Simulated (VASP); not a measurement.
# Gap, carriers and strain in Be2C (Fm-3m), part 7 of 7

Aim: the gap of Be2C, the masses at its band edges and their response to strain. The start is a cell from a database of measured crystal structures.

VASP 6.6.1, plane waves and PAW; the level of theory is named at each step.

So far, least gap on mesh and path (eV): step 3 (bands on a dense mesh) 1.18; step 8 (bands of the strained cell, strain hydrostatic -0.5 %) 1.18; step 10 (bands of the strained cell, strain hydrostatic 0.5 %) 1.17; step 12 (bands of the strained cell, strain along x -0.5 %) 1.10; step 14 (bands of the strained cell, strain along x 0.5 %) 1.14.

The database entry behind the starting cell differs from later determinations by our own check (0.1 to 0.3 % short, probably kX units), so it need not match the best structure at ambient conditions.

## (17) Bands with HSE06

This step: HSE06; plane waves and PAW (Be, C) (VASP 6.6.1).

A quarter of screened exact exchange corrects much of the semilocal gap error; its cost forces a coarser mesh.

Contents of INCAR:

```
SYSTEM = Be2C
PREC = Accurate
ENCUT = 520
EDIFF = 1E-06
NELM = 100
ISMEAR = 0
SIGMA = 0.02
LREAL = .FALSE.
ALGO = Normal
LHFCALC = .TRUE.
AEXX = 0.25
GGA = PE
HFSCREEN = 0.2
LASPH = .TRUE.
NBANDS = 10
PRECFOCK = Fast
LORBIT = 11
LWAVE = .FALSE.
LCHARG = .FALSE.
KPAR = 4
ISIF = 2
```

Contents of POSCAR:

```
Be2C
1.0
    0.0000000000      2.1650000000      2.1650000000
    2.1650000000      0.0000000000      2.1650000000
    2.1650000000      2.1650000000      0.0000000000
Be C
2 1
Direct
    0.2500000000      0.2500000000      0.2500000000
    0.7500000000      0.7500000000      0.7500000000
    0.0000000000      0.0000000000      0.0000000000
```

Contents of KPOINTS:

```
Automatic mesh
0
Gamma
6 6 6
0 0 0
```

Contents of KPOINTS_OPT:

```
Line mode
8
Line-mode
Reciprocal
  0.00000000   0.00000000   0.00000000 GAMMA
  0.50000000   0.00000000   0.50000000 X

  0.50000000   0.00000000   0.50000000 X
  0.50000000   0.25000000   0.75000000 W

  0.50000000   0.25000000   0.75000000 W
  0.37500000   0.37500000   0.75000000 K

  0.37500000   0.37500000   0.75000000 K
  0.00000000   0.00000000   0.00000000 GAMMA

  0.00000000   0.00000000   0.00000000 GAMMA
  0.50000000   0.50000000   0.50000000 L

  0.50000000   0.50000000   0.50000000 L
  0.62500000   0.25000000   0.62500000 U

  0.62500000   0.25000000   0.62500000 U
  0.50000000   0.25000000   0.75000000 W

  0.50000000   0.25000000   0.75000000 W
  0.50000000   0.50000000   0.50000000 L

  0.50000000   0.50000000   0.50000000 L
  0.37500000   0.37500000   0.75000000 K

  0.62500000   0.25000000   0.62500000 U
  0.50000000   0.00000000   0.50000000 X
```

Potentials, in the order of the species: Be and C (LDA family, release 64).

The WAVECAR or CHGCAR of an earlier step is read.

Command:

```
> mpirun -np 4 vasp_std
```

What it wrote:

```text
[banner, memory and clock lines left out]
running    4 mpi-ranks, on    1 nodes
 distrk:  each k-point on    1 cores,    4 groups
 distr:  one band on    1 cores,    1 groups

 POSCAR found type information on POSCAR BeC
 POSCAR found :  2 types and       3 ions
 [... a notice as in an earlier step ...]

 LDA part: xc-table for (Slater+PW92), standard interpolation
 found WAVECAR, reading the header
 POSCAR, INCAR and KPOINTS ok, starting setup
 FFT: planning ... GRIDC
 FFT: planning ... GRID_SOFT
 FFT: planning ... GRID
 reading WAVECAR
 the WAVECAR file was read successfully
 initial charge from wavefunction
 entering main loop
       N       E                     dE             d eps       ncg     rms          rms(c)
DAV:   1    -0.190197863951E+02   -0.19020E+02   -0.25493E-01   338   0.419E+00    0.488E-01
DAV:   2    -0.190208527583E+02   -0.10664E-02   -0.14667E-03   384   0.339E-01    0.329E-01
DAV:   3    -0.190204791174E+02    0.37364E-03   -0.87281E-05   400   0.756E-02    0.191E-01
DAV:   4    -0.190203574924E+02    0.12163E-03   -0.41522E-05   354   0.495E-02    0.110E-01
DAV:   5    -0.190203159643E+02    0.41528E-04   -0.12295E-05   342   0.309E-02    0.613E-02
DAV:   6    -0.190203027924E+02    0.13172E-04   -0.34717E-06   326   0.169E-02    0.344E-02
DAV:   7    -0.190202984083E+02    0.43840E-05   -0.11812E-06   216   0.999E-03    0.194E-02
DAV:   8    -0.190202969618E+02    0.14465E-05   -0.47821E-07   160   0.658E-03    0.108E-02
DAV:   9    -0.190202965345E+02    0.42725E-06   -0.14753E-07   160   0.372E-03
   1 F= -.19020297E+02 E0= -.19020297E+02  d E =-.568677E-15
 Start KPOINTS_OPT (optional k-point list driver)
k-point batch [1-16\80]
       N       E                     dE             ncg
DAV:   1     0.355695864964E+03   -0.41940E+04      320
DAV:   2     0.475840026673E+02   -0.30811E+03      440
DAV:   3     0.313278968027E+02   -0.16256E+02      430
DAV:   4     0.311925135698E+02   -0.13538E+00      452
DAV:   5     0.311915515538E+02   -0.96202E-03      428
DAV:   6     0.311915487928E+02   -0.27610E-05      440
DAV:   7     0.311915487837E+02   -0.91535E-08      416
[...]
k-point batch [65-80\80]
       N       E                     dE             ncg
DAV:   1     0.295444943453E+03   -0.52141E+04      328
DAV:   2    -0.265687298390E+02   -0.32201E+03      396
DAV:   3    -0.395715902197E+02   -0.13003E+02      476
DAV:   4    -0.396964681304E+02   -0.12488E+00      440
DAV:   5    -0.396968506947E+02   -0.38256E-03      448
DAV:   6    -0.396968520248E+02   -0.13301E-05      446
DAV:   7    -0.396968520268E+02   -0.19872E-08      440
```

Run time: 83 s. Hardware: 4 MPI ranks of Intel Xeon 6975P-C (Granite Rapids), shared host; peak memory 0.96 GiB.

Parts of OUTCAR (step 17):

```text
   k-points           NKPTS =     16   k-points in BZ     NKDIM =    216   number of bands    NBANDS=     10

   NELECT =       8.0000    total number of electrons

  exchange ACFDT corr.  =         0.00000000  see jH, gK, PRB 81, 115126

 E-fermi :   7.3505

 k-point     1 :       0.0000    0.0000    0.0000
  band No.  band energies     occupation
      1      -9.4508      2.00000
      2       7.2478      2.00000
      3       7.2478      2.00000
      4       7.2478      2.00000
      5      12.3834      0.00000
      6      12.3834      0.00000
      7      12.3834      0.00000
      8      15.2494      0.00000
      9      21.8931      0.00000
    ...

  Total       -0.5200246     -0.5200246     -0.5200246      0.0000000      0.0000000     -0.0000000
  in kB      -41.0516634    -41.0516634    -41.0516634      0.0000000      0.0000000     -0.0000000
  external PRESSURE =     -41.0516634 kB  Pullay stress =       0.0000000 kB

 POSITION                                       TOTAL-FORCE (eV/Angst)
 -----------------------------------------------------------------------------------
      1.08250      1.08250      1.08250         0.000000      0.000000      0.000000
      3.24750      3.24750      3.24750        -0.000000     -0.000000     -0.000000
      0.00000      0.00000      0.00000        -0.000000     -0.000000     -0.000000
 -----------------------------------------------------------------------------------
    total drift:                               -0.000000     -0.000000     -0.000000

  FREE ENERGIE OF THE ION-ELECTRON SYSTEM (eV)
  ---------------------------------------------------
  free  energy   TOTEN  =       -19.0202965345 eV

  energy  without entropy=      -19.0202965345  energy(sigma->0) =      -19.02029653

[... 7 parts as in an earlier step ...]

[... 9 further parts left out ...]
```

This step gave:

```
SCF cycles                        : 9
free energy (TOTEN)               : -19.02 eV
Fermi energy                      : 7.351 eV
pressure                          : -4.105 GPa
least gap on mesh and path        : 1.913 eV
least direct gap on mesh and path : 5.136 eV
```

The electronic bands at the labelled points (eV, zero at the valence-band top; v1 is the highest filled band, c1 the lowest empty one):

```
          point     v3     v2     v1    c1    c2     c3     c4
              Γ   0.00   0.00   0.00  5.14  5.14   5.14   8.00
0.43 of the way  -2.86  -2.86  -2.77  5.74  6.01   8.98   8.98
              X  -7.55  -5.18  -5.18  1.91  6.73  15.05  15.05
0.43 of the way  -7.35  -5.88  -5.52  3.36  7.58  13.28  15.23
              W  -6.79  -6.54  -6.54  6.77  9.47  10.82  10.82
0.43 of the way  -7.23  -6.85  -5.41  5.61  9.73  10.66  12.34
              K  -7.50  -6.99  -4.37  4.18  9.50  13.14  13.17
0.43 of the way  -6.33  -4.54  -1.63  6.70  8.11   9.38  10.22
              Γ   0.00   0.00   0.00  5.14  5.14   5.14   8.00
0.43 of the way  -4.38  -1.05  -1.05  6.47  6.47   7.09   9.64
              L  -9.63  -2.01  -2.01  6.03  6.03   8.21  11.22
0.43 of the way  -9.20  -3.78  -2.87  5.63  7.88   9.61  12.02
              U  -7.50  -6.99  -4.37  4.18  9.50  13.14  13.17
0.43 of the way  -7.35  -6.91  -5.01  5.06  9.63  11.23  12.83
              W  -6.79  -6.54  -6.54  6.77  9.47  10.82  10.82
0.43 of the way  -8.62  -5.01  -4.11  6.25  8.01  11.91  12.00
              L  -9.63  -2.01  -2.01  6.03  6.03   8.21  11.22
0.43 of the way  -9.20  -3.78  -2.87  5.63  7.88   9.61  12.02
              K  -7.50  -6.99  -4.37  4.18  9.50  13.14  13.17
      jump to U  -7.50  -6.99  -4.37  4.18  9.50  13.14  13.17
0.43 of the way  -7.37  -6.28  -4.91  3.02  7.58  14.31  14.33
              X  -7.55  -5.18  -5.18  1.91  6.73  15.05  15.05
```

Of the projections kept (Be, C), the largest for each band there; the rest of the weight can lie on other orbitals:

```
point       v3       v2       v1       c1       c2       c3       c4
    Γ   C 0.88   C 0.88   C 0.88  Be 1.00  Be 1.00  Be 1.00   C 0.75
    X  Be 0.63  Be 0.58  Be 0.58  Be 0.54  Be 1.00   C 0.58   C 0.58
    W  Be 0.67  Be 0.62  Be 0.62   C 0.95  Be 0.69  Be 0.94  Be 0.94
    K  Be 0.67  Be 0.62  Be 0.55  Be 0.62  Be 0.87   C 0.55  Be 0.51
    Γ   C 0.88   C 0.88   C 0.88  Be 1.00  Be 1.00  Be 1.00   C 0.75
    L  Be 0.70   C 0.62   C 0.62  Be 1.00  Be 1.00  Be 0.66   C 0.71
```

The electronic bands as a text plot (rows in eV, shown from -8.0 to 7.8 only):

```
    7.4 |  +       +           +      +              +         +
    6.8 |       +++   +     ++++    +++    +      +++ +         +
    6.1 | + ++++     +     +   +++  +  +++++     +   +++++
    5.5 |++++          +        ++++        +             ++
    4.8 |               + +                  ++ +           ++
    4.1 |    ++     +    +                     +              +
    3.5 |          +
    2.8 |      +                                               +
    2.2 |       +++                                             +
    1.5 |
    0.9 |
    0.2 |*                      ***
   -0.5 | *                    *** **
   -1.1 |  *                  * ** * *
   -1.8 |  *                ** *      ****              *
   -2.4 |                  *        *     **          ** *
   -3.1 |   *                 **           **        **   **
   -3.7 |    **           *                 **            * *
   -4.4 |    ***        **  ***      *        **     *       **
   -5.0 |       ***                             *   *      *   **
   -5.7 |      *   **  *   *                 *   * **       *  *
   -6.4 |           ***   * **        *       *   **         *
   -7.0 |       *   ******                     ****           *
   -7.7 |        ***    ** *           *      ***  *         * **
         Γ       X    W  K        Γ      L     U  W     L   K|U X
```

At this level the gap is 1.91 eV.

On this path the gap is indirect, 1.91 eV, with the valence top at Γ and the conduction bottom at X. The least direct gap is 5.14 eV.

## (18) Outcome

```json
{
  "gap, LDA": "1.18 eV",
  "gap, HSE06 without spin-orbit coupling": "1.91 eV",
  "electron masses, over the table's valid entries": "0.24 to 0.71 electron masses",
  "hole masses, over the table's valid entries": "0.26 to 0.43 electron masses",
  "mean electronic dielectric constant": "6.95"
}
```

In words: In this Fm-3m structure the LDA gap is 1.18 eV and indirect; the smallest direct gap is 4.02 eV. HSE06, on a coarser mesh, gives 1.91 eV, 0.74 eV more. The masses of the two step lengths differ by up to 1 %, so the edges with valid masses are near parabolic there; other directions were not tested. The valence top is degenerate by symmetry; spin-orbit coupling, left out here, would split off part of it and change the hole masses, little for light elements. The strain series leaves spin-orbit coupling out, which changes how the degenerate or nearly degenerate top splits under uniaxial strain, so those slopes would differ with it. Stretching all axes by 0.5 % moves the gap by -8 meV. Where a small direct gap sets a mass, a semilocal functional that makes the gap too small makes the mass too light; phonons, excitons and temperature are left out.

[Lines on the potential files, build, host, timing and source positions are cut from VASP's logs without a mark.]

[Logs are printed without paths, hosts, clocks, repeated set-up lines and the standing remarks that a program may print on its own settings, such as how far it seeks lower states.]

[Hosts, paths, dates, database ids (printed as entryN), source tags and the programs' standing remarks are cut or masked in the printed files.]

[In band tables of VASP the shares of atoms and orbitals are scaled to a sum of 1 inside the atoms' spheres.]

[Gaps and slopes under strain along one axis are those of the sampled path and mesh points; where strain splits equal valleys, another of them can be the edge.]
